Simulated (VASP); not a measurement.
Set up this calculation in VASP 6.6.1, as the native input.

```
Task                   : single point
Functional             : PBEsol
Potentials or basis    : VASP PAW PBE potentials, release 64 (Ta, Co)
Cutoff                 : 900 eV
k mesh                 : 11 × 11 × 11
Occupations            : methfessel-paxton, width 0.05 eV
Spin                   : collinear spin, ferromagnetic start
Starting moments       : [0.0, 2.0] μB
Further INCAR settings : ADDGRID = False; ALGO = Normal; EDIFF = 1e-08; NBANDS = 18
```

The structure of TaCo lies in POSCAR:

```
TaCo
1.0
    3.0683990000      0.0000000000      0.0000000000
    0.0000000000      3.0683990000      0.0000000000
    0.0000000000      0.0000000000      3.0683990000
Ta Co
1 1
Direct
    0.0302610000      0.0043770000     -0.0079990000
    0.4664700000      0.4627680000      0.5181730000
```

The cell comes from a database or a generator and needn't be the stable form of this composition.


These files were run (other wordings do the same):

INCAR

```
PREC = Accurate
ENCUT = 900
EDIFF = 1E-8
ISMEAR = 1
SIGMA = 0.05
LREAL = False
LASPH = True
NELM = 100
ALGO = Normal
ISIF = 2
LWAVE = False
LCHARG = False
ISPIN = 2
MAGMOM = 0 2
LORBIT = 11
LMAXMIX = 4
GGA = PS
NBANDS = 18
ADDGRID = False
```

KPOINTS

```
Automatic mesh
0
Gamma
  11 11 11
```

Potentials or basis: VASP PAW PBE potentials, release 64 (Ta, Co).

Run with:

```sh
$ cat potpaw_PBE.64/Ta/POTCAR potpaw_PBE.64/Co/POTCAR > POTCAR
$ mpirun -np 1 vasp_std > vasp.out
```

It gave:

```
Pressure                                              : -7.8 GPa
Largest force                                         : 0.853 eV/Å
Band gap on the k mesh                                : none (metal or under the smearing width)
Net moment                                            : 0.63 μB per cell
Site moments                                          : Ta +0.09; Co +0.53 μB
Valence electrons inside the program's atomic spheres : Ta 4.68; Co 8.40
```

Caveat: the PAW data sets were made with another functional, which shifts forces and pressure a little.

It took 12 min on 1 thread of Intel(R) Xeon(R) 6975P-C (Granite Rapids), with other jobs on the host, peak memory 1.2 GiB.
